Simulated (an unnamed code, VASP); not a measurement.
# Be2C: VASP beside the unnamed code, part 2 of 2

One calculation is typed for both programs; each brings its own data sets and cutoff. How far apart do they land? The cell is taken from a series of VASP runs on this material, whose earlier steps may have relaxed, scaled or displaced it; both programs get it as it stands.

VASP 6.6.1 and the unnamed code.

So far. Step 2 (VASP: single point, LDA): The run ends at a pressure of -8.08 GPa. Step 3 (unnamed code: single point, LDA): The run ends at a pressure of -8.65 GPa.

## 5. VASP: band structure, LDA

Level of this step: LDA; plane waves and PAW (Be, C) (VASP).

The same path points are solved in both programs, so levels can be compared one by one. The cell compared in this pair holds 20.60 Å³, against 20.30 Å³ for the pair before.

INCAR reads:

```
SYSTEM = Be2C
PREC = Accurate
ENCUT = 520
EDIFF = 1E-06
NELM = 100
ISMEAR = 0
SIGMA = 0.02
LREAL = .FALSE.
ALGO = Normal
GGA = CA
NBANDS = 17
LORBIT = 11
LWAVE = .FALSE.
LCHARG = .FALSE.
KPAR = 4
ISIF = 2
```

POSCAR reads:

```
Be2C
1.0
    0.0000000000      2.1758250000      2.1758250000
    2.1758250000      0.0000000000      2.1758250000
    2.1758250000      2.1758250000      0.0000000000
Be C
2 1
Direct
    0.2500000000      0.2500000000      0.2500000000
    0.7500000000      0.7500000000      0.7500000000
    0.0000000000      0.0000000000      0.0000000000
```

KPOINTS reads:

```
Automatic mesh
0
Gamma
12 12 12
0 0 0
```

KPOINTS_OPT reads:

```
Line mode
16
Line-mode
Reciprocal
  0.00000000   0.00000000   0.00000000 GAMMA
  0.50000000   0.00000000   0.50000000 X

  0.50000000   0.00000000   0.50000000 X
  0.50000000   0.25000000   0.75000000 W

  0.50000000   0.25000000   0.75000000 W
  0.37500000   0.37500000   0.75000000 K

  0.37500000   0.37500000   0.75000000 K
  0.00000000   0.00000000   0.00000000 GAMMA

  0.00000000   0.00000000   0.00000000 GAMMA
  0.50000000   0.50000000   0.50000000 L

  0.50000000   0.50000000   0.50000000 L
  0.62500000   0.25000000   0.62500000 U

  0.62500000   0.25000000   0.62500000 U
  0.50000000   0.25000000   0.75000000 W

  0.50000000   0.25000000   0.75000000 W
  0.50000000   0.50000000   0.50000000 L

  0.50000000   0.50000000   0.50000000 L
  0.37500000   0.37500000   0.75000000 K

  0.62500000   0.25000000   0.62500000 U
  0.50000000   0.00000000   0.50000000 X
```

The projector-augmented-wave data sets are Be and C (LDA family, release 64).

Command:

```bash
$ mpirun -np 4 vasp_std
```

Numbers of over 12 decimals in the logs are rounded to 6 here.

What it wrote:

```text
[... set-up lines as in an earlier step ...]
 entering main loop
       N       E                     dE             d eps       ncg     rms          rms(c)
DAV:   1    -0.129238188272E+00   -0.12924E+00   -0.35945E+03  2448   0.426E+02
DAV:   2    -0.201178179629E+02   -0.19989E+02   -0.19198E+02  3321   0.914E+01
DAV:   3    -0.205592282449E+02   -0.44141E+00   -0.43984E+00  2794   0.984E+00
DAV:   4    -0.205599080419E+02   -0.67980E-03   -0.67975E-03  3113   0.466E-01
[...]
DAV:   9    -0.193923475272E+02    0.51346E-03   -0.79940E-04  2913   0.127E-01    0.127E-01
DAV:  10    -0.193923327573E+02    0.14770E-04   -0.10892E-04  2838   0.485E-02    0.516E-03
DAV:  11    -0.193923323698E+02    0.38757E-06   -0.15847E-06  2537   0.649E-03
   1 F= -.19392332E+02 E0= -.19392332E+02  d E =-.124535E-45
 Start KPOINTS_OPT (optional k-point list driver)
k-point batch [1-72\160]
       N       E                     dE             ncg
DAV:   1     0.219296205902E+04   -0.17008E+05     2449
DAV:   2     0.795796135307E+03   -0.13972E+04     3222
DAV:   3     0.763608462144E+03   -0.32188E+02     2832
DAV:   4     0.763567478204E+03   -0.40984E-01     3142
DAV:   5     0.763567423947E+03   -0.54257E-04     3063
DAV:   6     0.763567423830E+03   -0.11727E-06     2649
[...]
k-point batch [145-160\160]
       N       E                     dE             ncg
DAV:   1     0.204740101477E+05   -0.57795E+04      544
DAV:   2     0.201716589526E+05   -0.30235E+03      701
DAV:   3     0.201661172138E+05   -0.55417E+01      717
DAV:   4     0.201661104393E+05   -0.67745E-02      655
DAV:   5     0.201661104323E+05   -0.70121E-05      744
DAV:   6     0.201661104323E+05   -0.95606E-08      663
```

OUTCAR, selected parts (step 5):

```text
  Total       -1.3901438     -1.3901438     -1.3901438     -0.0000000      0.0000000      0.0000000
  in kB     -108.1106347   -108.1106347   -108.1106347     -0.0000000      0.0000000      0.0000000
  external PRESSURE =    -108.1106347 kB  Pullay stress =       0.0000000 kB

 POSITION                                       TOTAL-FORCE (eV/Angst)
 -----------------------------------------------------------------------------------
      1.08791      1.08791      1.08791         0.000000     -0.000000     -0.000000
      3.26374      3.26374      3.26374        -0.000000      0.000000      0.000000
      0.00000      0.00000      0.00000         0.000000     -0.000000      0.000000
 -----------------------------------------------------------------------------------
    total drift:                               -0.000000      0.000000      0.000000

  FREE ENERGIE OF THE ION-ELECTRON SYSTEM (eV)
  ---------------------------------------------------
  free  energy   TOTEN  =       -19.3923323698 eV

  energy  without entropy=      -19.3923323698  energy(sigma->0) =      -19.39233237

[... 3 further parts left out ...]
[key lines of the parts left out:]
E-fermi :   7.5745
```

The run ends at a pressure of -10.81 GPa.

## 6. The unnamed code: band structure, LDA

The same cell, functional (in two slightly different forms), mesh and smearing now go to the unnamed code, which takes its cutoff from its data sets.

The cell is taken from a series of VASP runs on this material, whose earlier steps may have relaxed, scaled or displaced it; both programs get it as it stands.

input.yaml reads:

```yaml
crystal:
  lattice:
    - [0.0, 2.175825, 2.175825]
    - [2.175825, 0.0, 2.175825]
    - [2.175825, 2.175825, 0.0]
  atoms:
    - { symbol: Be, position: [0.25, 0.25, 0.25] }
    - { symbol: Be, position: [0.75, 0.75, 0.75] }
    - { symbol: C, position: [0.0, 0.0, 0.0] }
hamiltonian:
  xc: lda
  pseudopotentials: { kind: paw }
kpoints:
  mp_grid: { grid: [12, 12, 12] }
  band_path:
    path:
      - [0.0, 0.0, 0.0]
      - [0.16667, 0.0, 0.16667]
      - [0.33333, 0.0, 0.33333]
      - [0.5, 0.0, 0.5]
      - [0.5, 0.08333, 0.58333]
      - [0.5, 0.18333, 0.68333]
      - [0.5, 0.25, 0.75]
      - [0.45, 0.3, 0.75]
      - [0.40833, 0.34167, 0.75]
      - [0.35, 0.35, 0.7]
      - [0.225, 0.225, 0.45]
      - [0.075, 0.075, 0.15]
      - [0.03333, 0.03333, 0.03333]
      - [0.23333, 0.23333, 0.23333]
      - [0.4, 0.4, 0.4]
      - [0.51667, 0.46667, 0.51667]
      - [0.55833, 0.38333, 0.55833]
      - [0.60833, 0.28333, 0.60833]
      - [0.60833, 0.25, 0.64167]
      - [0.55833, 0.25, 0.69167]
      - [0.51667, 0.25, 0.73333]
      - [0.5, 0.3, 0.7]
      - [0.5, 0.38333, 0.61667]
      - [0.5, 0.48333, 0.51667]
      - [0.475, 0.475, 0.55]
      - [0.425, 0.425, 0.65]
      - [0.38333, 0.38333, 0.73333]
      - [0.59167, 0.18333, 0.59167]
      - [0.55, 0.1, 0.55]
      - [0.5, 0.0, 0.5]
    npoints: 1
scf:
  occupations: { method: gaussian, width: 0.02 }
  n_extra_bands: 7
output:
  forces: true
  stress: true
  eigenvalues: true
  write_density: true
  write_potential: true
  elf: true
  volumetric_format: npy
```

Command:

```bash
$ dft run input.yaml --threads 2 --pin off --max-ram 4608MiB --backend cpu --events-out ev --progress --plain --runs-dir out
```

What it wrote:

```text
[...]
Crystal: 3 atoms, lattice volume = 20.602 Å³
Basis set: ecut = 420 eV, 411 PW (Γ)
Bands: 11, of which v1, the nominal top of the filled ones, is band 4 counted from 1 (3 counted from 0)
Symmetry: 48 space group operations
[...]
k-points: 72 of 1728
[...]
--- Band table (eV; the first three rows and the last of 72) ---
  k-point 0: bands = [-5.5701, 9.1847, 9.1847, 9.1847, 13.1867, 13.1867, 13.1867, 15.8682, ... 3 higher]
  k-point 1: bands = [-5.4612, 8.2213, 8.9651, 8.9651, 13.5042, 13.5042, 13.8248, 16.1123, ... 3 higher]
  k-point 2: bands = [-5.1370, 6.3742, 8.4969, 8.4969, 14.1450, 14.1450, 14.6844, 16.8066, ... 3 higher]
  k-point 71: bands = [-1.6877, 2.9973, 3.3810, 3.3810, 14.8227, 17.1814, 18.5646, 18.5646, ... 3 higher]
[key lines of the parts left out:]
SCF converged after 6 iterations
Free energy (F): -420.313906 eV
Fermi energy:    9.773177 eV
P = ⅓ Tr σ = -11.3605 GPa (-113.605 kbar)
```

The job ended after 2.2 s (2 threads of Intel Xeon Platinum 8488C (Sapphire Rapids), shared host; peak memory 0.32 GiB; 1.7 s of CPU time).

## 7. Comparison

Both answers:

```
                                        quantity  unnamed   VASP  difference
                                  pressure (GPa)  -11.36  -10.81       -0.55
pressure without the unnamed code's Pulay correction (GPa)  -11.72  -10.81       -0.90
                   gap over the path points (eV)   1.177   1.169      +0.008
```

Levels at points of the path, from each program's valence-band top (eV; 3 filled, then empty):

| k (reciprocal lattice) | unnamed code | VASP |
| --- | --- | --- |
| 0.000 0.000 0.000 | 0.00 0.00 0.00 4.00 4.00 4.00 | 0.00 0.00 0.00 4.00 4.00 4.00 |
| 0.167 0.000 0.167 | -1.93 -1.93 -1.63 4.40 6.02 6.46 | -1.93 -1.93 -1.63 4.40 6.03 6.46 |
| 0.333 0.000 0.333 | -4.62 -3.96 -3.96 2.46 5.25 10.08 | -4.62 -3.96 -3.96 2.46 5.25 10.08 |
| 0.500 0.000 0.500 | -6.64 -4.68 -4.68 1.18 5.70 12.92 | -6.64 -4.68 -4.68 1.17 5.70 12.93 |
| 0.500 0.083 0.583 | -6.54 -5.12 -4.86 2.03 6.17 11.96 | -6.54 -5.12 -4.86 2.02 6.16 11.97 |
| 0.500 0.183 0.683 | -6.17 -5.97 -5.39 4.42 7.80 9.30 | -6.17 -5.97 -5.39 4.41 7.80 9.30 |
| 0.500 0.250 0.750 | -6.19 -5.80 -5.80 5.64 8.00 9.38 | -6.19 -5.80 -5.80 5.63 8.00 9.38 |
| 0.450 0.300 0.750 | -6.51 -6.04 -4.94 4.68 8.39 9.02 | -6.51 -6.04 -4.94 4.68 8.39 9.02 |
| 0.408 0.342 0.750 | -6.71 -6.15 -4.19 3.61 8.23 10.24 | -6.71 -6.15 -4.19 3.61 8.23 10.24 |
| 0.350 0.350 0.700 | -7.08 -5.96 -3.64 3.69 9.23 10.82 | -7.08 -5.96 -3.64 3.69 9.23 10.82 |

Among the levels compared at these points, filled levels agree within 3 meV and empty ones within 9 meV. The unnamed code's pressure holds a Pulay correction of 0.36 GPa; VASP's holds none.

## 8. Outcome

* difference in gap on the k mesh (single point, LDA): 0.0084 eV
* difference in pressure (single point, LDA): -0.58 GPa
* difference in gap over the path points (band structure, LDA): 0.0081 eV
* difference in pressure (band structure, LDA): -0.55 GPa

The difference in pressure is -0.58 GPa (single point, LDA), within the 1 GPa picked in this series as the mark of a large difference. 1 further run of this series is not shown here. Such differences can come from data sets, numerical settings and the points named under the comparisons, not from the functional's error against experiment.

[Lines on the potential files, build, host, timing and source positions are cut from VASP's logs without a mark.]

[Logs are printed without paths, hosts, clocks, repeated set-up lines and the standing remarks that a program may print on its own settings, such as how far it seeks lower states.]

[Hosts, paths, dates, database ids (printed as entryN), source tags and the programs' standing remarks are cut or masked in the printed files.]
